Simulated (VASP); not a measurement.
# Au in VASP: single point with PBEsol

Aim: the single point of Au with PBEsol.

Program: VASP 6.6.1. These are calculated values, not measurements. Logs are shortened: lines on timing, memory, paths and dates and some standing lists are left out, and cuts for length are marked.

### 1 The cell of the first run

The typed cell holds 4 atoms: a = 4.075 Å, b = 4.093 Å, c = 4.087 Å, α = 90.00°, β = 90.00°, γ = 90.00°.

### 2 Single point, PBEsol

The input, INCAR:

```
PREC = Accurate ; ENCUT = 520
EDIFF = 1E-6 ; ISMEAR = 0
SIGMA = 0.15 ; LREAL = F
LASPH = T ; NELM = 100
ALGO = Fast ; ISIF = 2
LWAVE = F ; LCHARG = F
GGA = PS ; NBANDS = 30
```

The input, KPOINTS:

```
regular mesh
0
Gamma
  8 8 8
```

The input, POSCAR:

```
Au
1.0
    4.0754872531     -0.0001566754      0.0000131859
    0.0000562586     -4.0930046325      0.0001131180
   -0.0001323042      0.0001596099     -4.0866259463
Au
4
Direct
    0.0000192083      0.4999711158      0.5000002140
    0.5000113037      0.0000140321      0.4999904354
    0.5000010667      0.5000160393     -0.0000094910
   -0.0000315787     -0.0000011872      0.0000188416
```

Potentials or basis: VASP PAW PBE potentials, release 64 (Au).

Run with:

```console
$ cat potpaw_PBE.64/Au/POTCAR > POTCAR
$ mpirun -np 1 vasp_std > vasp.out
```

OUTCAR:

```text
PREC = Accurate
   ENCUT = 520
   EDIFF = 1E-6
   ISMEAR = 0
   LREAL = F
   LASPH = T
   NELM = 100
   ISIF = 2
   GGA = PS

 ion  position               nearest neighbor table
   1  0.000  0.500  0.500-   3 2.89   3 2.89   3 2.89   3 2.89   2 2.89   2 2.89   2 2.89   2 2.89
                             4 2.89   4 2.89   4 2.89   4 2.89
   2  0.500  0.000  0.500-   4 2.89   4 2.89   4 2.89   4 2.89   1 2.89   1 2.89   1 2.89   1 2.89
                             3 2.89   3 2.89   3 2.89   3 2.89
   3  0.500  0.500  1.000-   1 2.89   1 2.89   1 2.89   1 2.89   4 2.89   4 2.89   4 2.89   4 2.89
                             2 2.89   2 2.89   2 2.89   2 2.89
   4  1.000  1.000  0.000-   2 2.89   2 2.89   2 2.89   2 2.89   3 2.89   3 2.89   3 2.89   3 2.89
                             1 2.89   1 2.89   1 2.89   1 2.89

  LATTYP: Found a simple monoclinic cell.
 ALAT       =     5.7836811358
 B/A-ratio  =     0.7046528258
 C/A-ratio  =     1.5804093516
 COS(beta)  =    -0.9486277221

  Lattice vectors:

 A1 = (  -0.0000760456,  -4.0928450226,  -4.0865128283)
 A2 = (   4.0754872531,  -0.0001566754,   0.0000131859)
 A3 = (   0.0002083498,   4.0926854127,   8.1731387746)

Analysis of symmetry for initial positions (statically):
=====================================================================
 Subroutine PRICEL returns:
 Original cell was already a primitive cell.

 Routine SETGRP: Setting up the symmetry group for a
 simple monoclinic supercell.

 Subroutine GETGRP returns: Found  1 space group operations
 (whereof  1 operations were pure point group operations)
 out of a pool of  4 trial point group operations.

The static configuration has the point symmetry C_1 .

Analysis of symmetry for dynamics (positions and initial velocities):
=====================================================================
 Subroutine PRICEL returns:
 Original cell was already a primitive cell.

 Routine SETGRP: Setting up the symmetry group for a
 simple monoclinic supercell.

 Subroutine GETGRP returns: Found  1 space group operations
 (whereof  1 operations were pure point group operations)
 out of a pool of  4 trial point group operations.

The dynamic configuration has the point symmetry C_1 .

 Subroutine INISYM returns: Found  1 space group operations
 (whereof  1 operations are pure point group operations),
 and found     1 'primitive' translations

----------------------------------------------------------------------------------------

                                     Primitive cell

  volume of cell :      68.1690

  direct lattice vectors                    reciprocal lattice vectors
     4.075487253 -0.000156675  0.000013186     0.245369434  0.000003372 -0.000007944
     0.000056259 -4.093004632  0.000113118    -0.000009392 -0.244319294 -0.000009542
    -0.000132304  0.000159610 -4.086625946     0.000000791 -0.000006763 -0.244700644

  length of vectors
     4.075487256  4.093004634  4.086625952     0.245369434  0.244319294  0.244700644

  position of ions in fractional coordinates (direct lattice)
     0.000019208  0.499971116  0.500000214
     0.500011304  0.000014032  0.499990435
     0.500001067  0.500016039  0.999990509
     0.999968421  0.999998813  0.000018842

  ion indices of the primitive-cell ions
   primitive index   ion index
                 1           1
                 2           2
                 3           3
                 4           4

----------------------------------------------------------------------------------------

 KPOINTS: regular mesh

Automatic generation of k-mesh.
 Grid dimensions read from file:
 generate k-points for:    8    8    8

 Generating k-lattice:

  Cartesian coordinates                     Fractional coordinates (reciprocal lattice)
     0.030671179  0.000000422 -0.000000993     0.125000000  0.000000000  0.000000000
    -0.000001174 -0.030539912 -0.000001193     0.000000000  0.125000000  0.000000000
     0.000000099 -0.000000845 -0.030587581     0.000000000  0.000000000  0.125000000

  Length of vectors
     0.030671179  0.030539912  0.030587581

  Shift w.r.t. Gamma in fractional coordinates (k-lattice)
     0.000000000  0.000000000  0.000000000

 Subroutine IBZKPT returns following result:
 ===========================================

 Found    260 irreducible k-points:

 Following reciprocal coordinates:
            Coordinates               Weight
  0.000000  0.000000  0.000000      1.000000
  0.125000  0.000000  0.000000      2.000000
  0.250000  0.000000  0.000000      2.000000
  0.375000  0.000000  0.000000      2.000000
  0.500000  0.000000  0.000000      1.000000
 -0.000000  0.125000  0.000000      2.000000
[... 16 lines left out ...]
  0.125000  0.375000  0.000000      2.000000
  0.125000 -0.375000 -0.000000      2.000000
 [... further k-points ...]
   k-points           NKPTS =    260   k-points in BZ     NKDIM =    260   number of bands    NBANDS=     30
   number of dos      NEDOS =    301   number of ions     NIONS =      4
   total plane-waves  NPLWV =  27000
   dimension x,y,z NGX =    30 NGY =   30 NGZ =   30
   dimension x,y,z NGXF=    60 NGYF=   60 NGZF=   60
   ions per type =               4
   NGX,Y,Z   is equivalent  to a cutoff of  12.24, 12.19, 12.20 a.u.
   NGXF,Y,Z  is equivalent  to a cutoff of  24.48, 24.37, 24.41 a.u.
 SYSTEM =  unknown system
   PREC   = accura    normal or accurate (medium, high low for compatibility)
   ISTART =      0    job   : 0-new  1-cont  2-samecut
   ICHARG =      2    charge: 1-file 2-atom 10-const
   ISPIN  =      1    spin polarized calculation?
   LNONCOLLINEAR =      F non collinear calculations
   LSORBIT =      F    spin-orbit coupling
   LASPH  =      T    aspherical Exc in radial PAW
   ENCUT  =  520.0 eV  38.22 Ry    6.18 a.u.   7.58  7.61  7.60*2*pi/ulx,y,z
   NELM   =    100;   NELMIN=  2; NELMDL= -5     # of ELM steps
   EDIFF  = 0.1E-05   stopping-criterion for ELM
   LREAL  =      F    real-space projection
   EDIFFG = 0.1E-04   stopping-criterion for IOM
   NSW    =      0    number of steps for IOM
   IBRION =     -1    ionic relax: 0-MD 1-quasi-New 2-CG
   NFREE  =      0    steps in history (QN), initial steepest desc. (CG)
   ISIF   =      2    stress and relaxation
   ISYM   =      2    0-nonsym 1-usesym 2-fastsym
   POTIM  = 0.5000    time-step for ionic-motion
   TEBEG  =    0.0;   TEEND  =   0.0 temperature during run
   PSTRESS=    0.0 pullay stress
   NELECT =      44.0000    total number of electrons
   NUPDOWN=      -1.0000    fix difference up-down
   EMIN   =  10.00;   EMAX   =-10.00  energy-range for DOS
   EFERMI =   0.00;   METHOD = LEGACY
   ISMEAR =     0;   SIGMA  =   0.15  broadening in eV -4-tet -1-fermi 0-gaus
   EFERMI_NEDOS =   21; number of points for ismear=-14 and -15
   IALGO  =     68    algorithm
   IMIX   =      4    mixing-type and parameters
     AMIX     =   0.40;   BMIX     =  1.00
     AMIX_MAG =   1.60;   BMIX_MAG =  1.00
  volume/ion in A,a.u.               =      17.04       115.01
  Fermi-wavevector in a.u.,A,eV,Ry     =   1.414806  2.673595 27.234448  2.001675
  Thomas-Fermi vector in A             =   2.536310
   LORBIT       =      0    0 simple, 1 ext, 2 COOP (PROOUT), +10 PAW based schemes
   GGA     = PS    functional components
   LHFCALC =     F    Hartree Fock is set to
   AEXX    =    0.0000 exact exchange contribution
   IVDW    =     0    specifies the selected vdW correction
   LEPSILON=     F    determine dielectric tensor
   LRPA    =     F    only Hartree local field effects (RPA)
 non-spin polarized calculation
 RMM-DIIS sequential band-by-band and
 Gauss-broadening in eV      SIGMA  =   0.15
  energy-cutoff  :      520.00
  volume of cell :       68.17
 maximum number of plane-waves:      1856
   NGX = 15   NGY = 15   NGZ = 15

 number of electron      43.9999982 magnetization

 Free energy of the ion-electron system (eV)
  ---------------------------------------------------
  ext. energy  EPLUGINS =         0.00000000
  ---------------------------------------------------
  free energy    TOTEN  =       -15.69518665 eV

  energy without entropy =      -15.68027451  energy(sigma->0) =      -15.68773058

 E-fermi :   9.2762     XC(G=0): -12.8838

 val. band max:        9.1580918355   @ k =   0.3750  -0.1250  -0.3750
 cond. band min:       9.2799610020   @ k =   0.2500  -0.3750  -0.3750
 fundamental gap:      0.1218691666
 Fermi energy:         9.2762250326

 k-point     1 :       0.0000    0.0000    0.0000
  band No.  band energies     occupation
      1      -0.6425      2.00000
      2       2.2048      2.00000
      3       2.2072      2.00000
      4       2.2115      2.00000
      5       2.5300      2.00000
      6       2.5308      2.00000
[... 22 lines left out ...]
     29      19.1930      0.00000
     30      19.2346      0.00000

 k-point     2 :       0.1250    0.0000    0.0000
  band No.  band energies     occupation
      1      -0.4595      2.00000
      2       2.2716      2.00000
      3       2.3275      2.00000
      4       2.3298      2.00000
      5       2.5991      2.00000
      6       2.6310      2.00000
[... 22 lines left out ...]
     29      18.9913      0.00000
     30      19.1279      0.00000

 k-point     3 :       0.2500    0.0000    0.0000
  band No.  band energies     occupation
      1       0.0738      2.00000
      2       2.3968      2.00000
      3       2.6649      2.00000
      4       2.6665      2.00000
      5       2.7944      2.00000
      6       2.9325      2.00000
[... 22 lines left out ...]
     29      18.8805      0.00000
     30      18.8919      0.00000

 k-point     4 :       0.3750    0.0000    0.0000
  band No.  band energies     occupation
      1       0.8934      2.00000
      2       2.3623      2.00000
      3       3.0951      2.00000
      4       3.0959      2.00000
      5       3.0994      2.00000
      6       3.4307      2.00000
[... 616 lines left out ...]
     29      18.7412      0.00000
     30      18.7488      0.00000

 k-point    23 :       0.1250    0.3750    0.0000
  band No.  band energies     occupation
      1       1.0259      2.00000
      2       2.4807      2.00000
      3       3.0874      2.00000
      4       3.1636      2.00000
      5       3.1771      2.00000
      6       3.4708      2.00000
[... 22 lines left out ...]
     29      19.4714      0.00000
     30      20.0703      0.00000

 k-point    24 :       0.1250   -0.3750   -0.0000
  band No.  band energies     occupation
      1       1.0261      2.00000
      2       2.4807      2.00000
      3       3.0876      2.00000
      4       3.1636      2.00000
      5       3.1771      2.00000
      6       3.4709      2.00000
[... 22 lines left out ...]
     29      19.4718      0.00000
     30      20.0692      0.00000

 [... further k-points ...]

------------------------ aborting loop because EDIFF is reached ----------------------------------------

  FORCE on cell =-STRESS in cart. coord.  units (eV):
  Direction    XX          YY          ZZ          XY          YZ          ZX
  --------------------------------------------------------------------------------------
  -------------------------------------------------------------------------------------
  Total       -0.1223531     -0.1618473     -0.1467999      0.0006705      0.0009232     -0.0004488
  in kB       -2.8756701     -3.8039035     -3.4502430      0.0157582      0.0216978     -0.0105481
  external PRESSURE =      -3.3766055 kB  Pullay stress =       0.0000000 kB

 VOLUME and BASIS-vectors are now :
 -----------------------------------------------------------------------------
  energy-cutoff  :      520.00
  volume of cell :       68.17
      direct lattice vectors                 reciprocal lattice vectors
     4.075487253 -0.000156675  0.000013186     0.245369434  0.000003372 -0.000007944
     0.000056259 -4.093004632  0.000113118    -0.000009392 -0.244319294 -0.000009542
    -0.000132304  0.000159610 -4.086625946     0.000000791 -0.000006763 -0.244700644

 POSITION                                       TOTAL-FORCE (eV/Angst)
 -----------------------------------------------------------------------------------
      0.00004     -2.04630     -2.04326        -0.000145     -0.000910     -0.000193
      2.03772     -0.00006     -2.04327        -0.000523      0.000595     -0.000423
      2.03764     -2.04649     -4.08652        -0.000290      0.000067     -0.000000
      4.07541     -4.09316      0.00005         0.000958      0.000249      0.000616
 -----------------------------------------------------------------------------------
    total drift:                               -0.000000     -0.000000     -0.000000

  FREE ENERGIE OF THE ION-ELECTRON SYSTEM (eV)
  ---------------------------------------------------
  free  energy   TOTEN  =       -15.6951866501 eV

  energy  without entropy=      -15.6802745057  energy(sigma->0) =      -15.68773058
```

Wall time 7.2 min (1 thread of Oxide Virtual Turin-like, shared host); peak memory 0.42 GiB.

What came out:

```
Free energy            : -15.6952 eV
Pressure               : -0.3 GPa
Band gap on the k mesh : zero (band 22 reaches 10.36 eV, above the bottom of band 23 at 8.25 eV)
```

Levels at points of the mesh, in eV from the Fermi level:
```
           k point  band 20  band 21  band 22  band 23  band 24  band 25
(0.00, 0.00, 0.00)    -1.61    -1.60     0.92     0.95     1.00     5.70
(0.50, 0.00, 0.00)    -2.60    -1.63    -1.63     4.65     4.65     6.26
(0.00, 0.50, 0.00)    -2.58    -1.61    -1.61     4.71     4.71     6.24
(0.50, 0.50, 0.00)    -3.16    -0.28    -0.28    -0.28    -0.28     8.48
(0.00, 0.00, 0.50)    -2.59    -1.61    -1.61     4.69     4.69     6.23
(0.50, 0.00, 0.50)    -3.16    -0.26    -0.26    -0.26    -0.26     8.45
(0.00, 0.50, 0.50)    -3.17    -0.30    -0.30    -0.30    -0.30     8.53
(0.50, 0.50, 0.50)    -1.93    -1.02    -1.02    -1.02    -1.02     3.06
```

Caveat: the cell differs from its parent crystal (all atoms moved at random, sigma 0.25 Å a component, cell strained at random, sigma 0.01, then relaxed in part); the PAW data sets were made with another functional, which shifts forces and pressure a little; spin-orbit coupling is left out, which moves the levels of the heavy elements.
